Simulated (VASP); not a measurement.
Input of a VASP 6.6.1 run:

Contents of INCAR:

```
ALGO     = Normal         # electronic algorithm
EDIFF    = 1E-6           # SCF threshold, eV
ENCUT    = 500            # plane-wave cutoff, eV
GGA      = PS             # functional
GGA_COMPAT= F            
ISIF     = 2              # what is computed and relaxed
ISMEAR   = 0              # smearing method
IVDW     = 12             # dispersion correction
LASPH    = T              # aspherical terms in the spheres
LCHARG   = F              # write CHGCAR
LREAL    = F              # projectors in reciprocal space
LWAVE    = F              # write WAVECAR
NBANDS   = 18             # bands
NELM     = 120            # most SCF steps
PREC     = Accurate       # precision mode
SIGMA    = 0.1            # smearing width, eV
```

The input KPOINTS:

```
k-points
0
Gamma
  8 8 8
```

The input POSCAR:

```
BaZn
1.0
    3.8913076907      0.0000000000      0.0000000000
    0.0000000000      3.8913076907      0.0000000000
    0.0000000000      0.0000000000      3.8913076907
Ba Zn
1 1
Direct
    0.0000000000      0.0000000000      0.0000000000
    0.5000000000      0.5000000000      0.5000000000
```

Potentials or basis: VASP PAW PBE potentials, release 64 (Ba_sv, Zn).

The run is started by

```console
$ cat potpaw_PBE.64/Ba_sv/POTCAR potpaw_PBE.64/Zn/POTCAR > POTCAR
$ mpirun -np 1 vasp_std > vasp.out
```

(1) What does it give for the pressure?

(2) Predict the band gap on the k mesh.

Results:

(1) 0.5 GPa.

(2) zero (bands 11 and 12 overlap by 2.64 eV).

Caveat: the PAW data sets were made with another functional, which shifts forces and pressure a little; spin-orbit coupling is left out, which moves the levels of the heavy elements.

The PBEsol+D3(BJ) single point behind this (2 atoms in its input) needed 22 s of wall time on one MPI rank of AMD EPYC (Zen 3). The host was shared with other jobs, which can slow a run.
